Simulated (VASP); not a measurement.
# ScZn (P1) in VASP: single point with r2SCAN

Aim: the single point of ScZn with r2SCAN.

Everything below comes from runs of VASP 6.6.1. Logs are shortened: lines on timing, memory, paths and dates and some standing lists are left out, and cuts for length are marked.

## (1) The cell of the first run

The typed cell holds 2 atoms: a = 3.334 Å, b = 3.334 Å, c = 3.334 Å, α = 90.00°, β = 90.00°, γ = 90.00°.

## (2) Single point, r2SCAN

POSCAR

```
ScZn
1.0
    3.3340190000      0.0000000000      0.0000000000
    0.0000000000      3.3340190000      0.0000000000
    0.0000000000      0.0000000000      3.3340190000
Sc Zn
1 1
Direct
   -0.0096660000     -0.0075720000      0.0045210000
    0.5062610000      0.4882470000      0.4914710000
```

INCAR.step1

```
ALGO = Normal
EDIFF = 1E-5
ENCUT = 550
GGA = PE
GGA_COMPAT = F
ISMEAR = -1
LASPH = T
LCHARG = F
LREAL = F
LWAVE = T
NBANDS = 18
NELM = 120
PREC = Accurate
SIGMA = 0.1
```

INCAR.step2

```
ALGO = Normal
EDIFF = 1E-6
ENCUT = 550
GGA_COMPAT = F
ISIF = 2
ISMEAR = -1
ISTART = 1
LASPH = T
LCHARG = F
LMIXTAU = T
LREAL = F
LWAVE = F
METAGGA = R2SCAN
NBANDS = 18
NELM = 120
PREC = Accurate
SIGMA = 0.1
```

KPOINTS

```
k-points
0
Gamma
  12 12 12
```

Potentials or basis: VASP PAW PBE potentials, release 64 (Sc_sv, Zn).

On the command line:

```
cat potpaw_PBE.64/Sc_sv/POTCAR potpaw_PBE.64/Zn/POTCAR > POTCAR
cp INCAR.step1 INCAR
mpirun -np 1 vasp_std > vasp.out
cp INCAR.step2 INCAR
mpirun -np 1 vasp_std > vasp.out
```

OUTCAR:

```text
EDIFF = 1E-6
   ENCUT = 550
   ISIF = 2
   ISMEAR = -1
   ISTART = 1
   LASPH = T
   LREAL = F
   METAGGA = R2SCAN
   NELM = 120
   PREC = Accurate

 ion  position               nearest neighbor table
   1  0.990  0.992  0.005-   2 2.82   2 2.84   2 2.87   2 2.89   2 2.89   2 2.90   2 2.94   2 2.95

   2  0.506  0.488  0.491-   1 2.82   1 2.84   1 2.87   1 2.89   1 2.89   1 2.90   1 2.94   1 2.95

  LATTYP: Found a simple cubic cell.
 ALAT       =     3.3340190000

  Lattice vectors:

 A1 = (   3.3340190000,   0.0000000000,   0.0000000000)
 A2 = (   0.0000000000,   3.3340190000,   0.0000000000)
 A3 = (   0.0000000000,   0.0000000000,   3.3340190000)

Analysis of symmetry for initial positions (statically):
=====================================================================
 Subroutine PRICEL returns:
 Original cell was already a primitive cell.

 Routine SETGRP: Setting up the symmetry group for a
 simple cubic supercell.

 Subroutine GETGRP returns: Found  1 space group operations
 (whereof  1 operations were pure point group operations)
 out of a pool of 48 trial point group operations.

The static configuration has the point symmetry C_1 .

Analysis of symmetry for dynamics (positions and initial velocities):
=====================================================================
 Subroutine PRICEL returns:
 Original cell was already a primitive cell.

 Routine SETGRP: Setting up the symmetry group for a
 simple cubic supercell.

 Subroutine GETGRP returns: Found  1 space group operations
 (whereof  1 operations were pure point group operations)
 out of a pool of 48 trial point group operations.

The dynamic configuration has the point symmetry C_1 .

 Subroutine INISYM returns: Found  1 space group operations
 (whereof  1 operations are pure point group operations),
 and found     1 'primitive' translations

----------------------------------------------------------------------------------------

                                     Primitive cell

  volume of cell :      37.0599

  direct lattice vectors                    reciprocal lattice vectors
     3.334019000  0.000000000  0.000000000     0.299938303  0.000000000  0.000000000
     0.000000000  3.334019000  0.000000000     0.000000000  0.299938303  0.000000000
     0.000000000  0.000000000  3.334019000     0.000000000  0.000000000  0.299938303

  length of vectors
     3.334019000  3.334019000  3.334019000     0.299938303  0.299938303  0.299938303

  position of ions in fractional coordinates (direct lattice)
     0.990334000  0.992428000  0.004521000
     0.506261000  0.488247000  0.491471000

  ion indices of the primitive-cell ions
   primitive index   ion index
                 1           1
                 2           2

----------------------------------------------------------------------------------------

 KPOINTS: k-points

Automatic generation of k-mesh.
 Grid dimensions read from file:
 generate k-points for:   12   12   12

 Generating k-lattice:

  Cartesian coordinates                     Fractional coordinates (reciprocal lattice)
     0.024994859  0.000000000  0.000000000     0.083333333  0.000000000  0.000000000
     0.000000000  0.024994859  0.000000000     0.000000000  0.083333333  0.000000000
     0.000000000  0.000000000  0.024994859     0.000000000  0.000000000  0.083333333

  Length of vectors
     0.024994859  0.024994859  0.024994859

  Shift w.r.t. Gamma in fractional coordinates (k-lattice)
     0.000000000  0.000000000  0.000000000

 Subroutine IBZKPT returns following result:
 ===========================================

 Found    868 irreducible k-points:

 Following reciprocal coordinates:
            Coordinates               Weight
  0.000000  0.000000  0.000000      1.000000
  0.083333  0.000000  0.000000      2.000000
  0.000000  0.083333  0.000000      2.000000
  0.000000  0.000000  0.083333      2.000000
  0.166667  0.000000  0.000000      2.000000
  0.000000  0.166667  0.000000      2.000000
[... 16 lines left out ...]
 -0.083333  0.083333  0.000000      2.000000
 -0.083333  0.000000  0.083333      2.000000
 [... further k-points ...]
   k-points           NKPTS =    868   k-points in BZ     NKDIM =    868   number of bands    NBANDS=     18
   number of dos      NEDOS =    301   number of ions     NIONS =      2
   total plane-waves  NPLWV =  21952
   dimension x,y,z NGX =    28 NGY =   28 NGZ =   28
   dimension x,y,z NGXF=    56 NGYF=   56 NGZF=   56
   ions per type =               1   1
   NGX,Y,Z   is equivalent  to a cutoff of  13.96, 13.96, 13.96 a.u.
   NGXF,Y,Z  is equivalent  to a cutoff of  27.92, 27.92, 27.92 a.u.
 SYSTEM =  unknown system
   PREC   = accura    normal or accurate (medium, high low for compatibility)
   ISTART =      1    job   : 0-new  1-cont  2-samecut
   ICHARG =      0    charge: 1-file 2-atom 10-const
   ISPIN  =      1    spin polarized calculation?
   LNONCOLLINEAR =      F non collinear calculations
   LSORBIT =      F    spin-orbit coupling
   LASPH  =      T    aspherical Exc in radial PAW
   ENCUT  =  550.0 eV  40.42 Ry    6.36 a.u.   6.38  6.38  6.38*2*pi/ulx,y,z
   NELM   =    120;   NELMIN=  2; NELMDL=  0     # of ELM steps
   EDIFF  = 0.1E-05   stopping-criterion for ELM
   LREAL  =      F    real-space projection
   EDIFFG = 0.1E-04   stopping-criterion for IOM
   NSW    =      0    number of steps for IOM
   IBRION =     -1    ionic relax: 0-MD 1-quasi-New 2-CG
   NFREE  =      0    steps in history (QN), initial steepest desc. (CG)
   ISIF   =      2    stress and relaxation
   ISYM   =      2    0-nonsym 1-usesym 2-fastsym
   POTIM  = 0.5000    time-step for ionic-motion
   TEBEG  =    0.0;   TEEND  =   0.0 temperature during run
   PSTRESS=    0.0 pullay stress
   NELECT =      23.0000    total number of electrons
   NUPDOWN=      -1.0000    fix difference up-down
   EMIN   =  10.00;   EMAX   =-10.00  energy-range for DOS
   EFERMI =   0.00;   METHOD = LEGACY
   ISMEAR =    -1;   SIGMA  =   0.10  broadening in eV -4-tet -1-fermi 0-gaus
   EFERMI_NEDOS =   21; number of points for ismear=-14 and -15
   IALGO  =     38    algorithm
   IMIX   =      4    mixing-type and parameters
     AMIX     =   0.40;   BMIX     =  1.00
     AMIX_MAG =   1.60;   BMIX_MAG =  1.00
  volume/ion in A,a.u.               =      18.53       125.05
  Fermi-wavevector in a.u.,A,eV,Ry     =   1.396420  2.638851 26.531206  1.949989
  Thomas-Fermi vector in A             =   2.519776
   LORBIT       =      0    0 simple, 1 ext, 2 COOP (PROOUT), +10 PAW based schemes
   METAGGA = R2SCAN    functional components
   LHFCALC =     F    Hartree Fock is set to
   AEXX    =    0.0000 exact exchange contribution
   IVDW    =     0    specifies the selected vdW correction
   LEPSILON=     F    determine dielectric tensor
   LRPA    =     F    only Hartree local field effects (RPA)
 non-spin polarized calculation
  energy-cutoff  :      550.00
  volume of cell :       37.06
 maximum number of plane-waves:      1108
 NGX is ok and might be reduce to    28
   NGX = 13   NGY = 13   NGZ = 13

 number of electron      22.9999997 magnetization

 Free energy of the ion-electron system (eV)
  ---------------------------------------------------
  ext. energy  EPLUGINS =         0.00000000
  ---------------------------------------------------
  free energy    TOTEN  =       -21.11797682 eV

  energy without entropy =      -21.06858661  energy(sigma->0) =      -21.09328171

 E-fermi :   3.7569     XC(G=0): -11.7693

 val. band max:        3.7522110674   @ k =   0.0833   0.1667   0.1667
 cond. band min:       3.7657213157   @ k =   0.1667   0.5000   0.2500
 fundamental gap:      0.0135102484
 Fermi energy:         3.7569355804

 k-point     1 :       0.0000    0.0000    0.0000
  band No.  band energies     occupation
      1     -48.0517      2.00000
      2     -25.6246      2.00000
      3     -25.6242      2.00000
      4     -25.6236      2.00000
      5      -4.4006      2.00000
      6      -3.7661      2.00000
[... 10 lines left out ...]
     17       9.4621      0.00000
     18       9.4669      0.00000

 k-point     2 :       0.0833    0.0000    0.0000
  band No.  band energies     occupation
      1     -48.0506      2.00000
      2     -25.6371      2.00000
      3     -25.6232      2.00000
      4     -25.6230      2.00000
      5      -4.2914      2.00000
      6      -3.7596      2.00000
[... 10 lines left out ...]
     17       9.7776      0.00000
     18       9.7856      0.00000

 k-point     3 :       0.0000    0.0833    0.0000
  band No.  band energies     occupation
      1     -48.0506      2.00000
      2     -25.6374      2.00000
      3     -25.6234      2.00000
      4     -25.6225      2.00000
      5      -4.2913      2.00000
      6      -3.7585      2.00000
[... 10 lines left out ...]
     17       9.7857      0.00000
     18       9.7912      0.00000

 k-point     4 :       0.0000    0.0000    0.0833
  band No.  band energies     occupation
      1     -48.0506      2.00000
      2     -25.6373      2.00000
      3     -25.6232      2.00000
      4     -25.6228      2.00000
      5      -4.2914      2.00000
      6      -3.7593      2.00000
[... 375 lines left out ...]
      4     -25.6221      2.00000
      5      -4.1842      2.00000
      6      -3.7475      2.00000
[... 10 lines left out ...]
     17       9.3834      0.00000
     18      10.0608      0.00000

 k-point    23 :      -0.0833    0.0833    0.0000
  band No.  band energies     occupation
      1     -48.0495      2.00000
      2     -25.6372      2.00000
      3     -25.6350      2.00000
      4     -25.6219      2.00000
      5      -4.1841      2.00000
      6      -3.7468      2.00000
[... 10 lines left out ...]
     17       9.3617      0.00000
     18      10.0692      0.00000

 k-point    24 :      -0.0833    0.0000    0.0833
  band No.  band energies     occupation
      1     -48.0495      2.00000
      2     -25.6374      2.00000
      3     -25.6346      2.00000
      4     -25.6221      2.00000
      5      -4.1841      2.00000
      6      -3.7475      2.00000
[... 10 lines left out ...]
     17       9.3627      0.00000
     18      10.0611      0.00000

 [... further k-points ...]

------------------------ aborting loop because EDIFF is reached ----------------------------------------

  FORCE on cell =-STRESS in cart. coord.  units (eV):
  Direction    XX          YY          ZZ          XY          YZ          ZX
  --------------------------------------------------------------------------------------
  -------------------------------------------------------------------------------------
  Total        0.0654253      0.0765537      0.0698674     -0.0074559      0.0067604     -0.0270621
  in kB        2.8284714      3.3095789      3.0205136     -0.3223350      0.2922674     -1.1699510
  external PRESSURE =       3.0528546 kB  Pullay stress =       0.0000000 kB

 VOLUME and BASIS-vectors are now :
 -----------------------------------------------------------------------------
  energy-cutoff  :      550.00
  volume of cell :       37.06
      direct lattice vectors                 reciprocal lattice vectors
     3.334019000  0.000000000  0.000000000     0.299938303  0.000000000  0.000000000
     0.000000000  3.334019000  0.000000000     0.000000000  0.299938303  0.000000000
     0.000000000  0.000000000  3.334019000     0.000000000  0.000000000  0.299938303

 POSITION                                       TOTAL-FORCE (eV/Angst)
 -----------------------------------------------------------------------------------
      3.30179      3.30877      0.01507         0.219629     -0.054099     -0.178727
      1.68788      1.62782      1.63857        -0.219629      0.054099      0.178727
 -----------------------------------------------------------------------------------
    total drift:                               -0.006017     -0.006211      0.001504

  FREE ENERGIE OF THE ION-ELECTRON SYSTEM (eV)
  ---------------------------------------------------
  free  energy   TOTEN  =       -21.1179768184 eV

  energy  without entropy=      -21.0685866111  energy(sigma->0) =      -21.09328171
```

It took 15 min on 1 thread of Intel Xeon Platinum 8488C (Sapphire Rapids), shared host; peak memory 0.71 GiB.

What came out:

- Free energy: -21.1180 eV
- Pressure: 0.3 GPa
- Largest force: 0.288 eV/Å
- Band gap on the k mesh: zero (an odd number of electrons rules out a gap without spin polarisation)

Forces on the atoms (eV/Å):
```
Sc   0.220 -0.054 -0.179
Zn  -0.220  0.054  0.179
```

Caveat: the PAW data sets were made with another functional, which shifts forces and pressure a little.
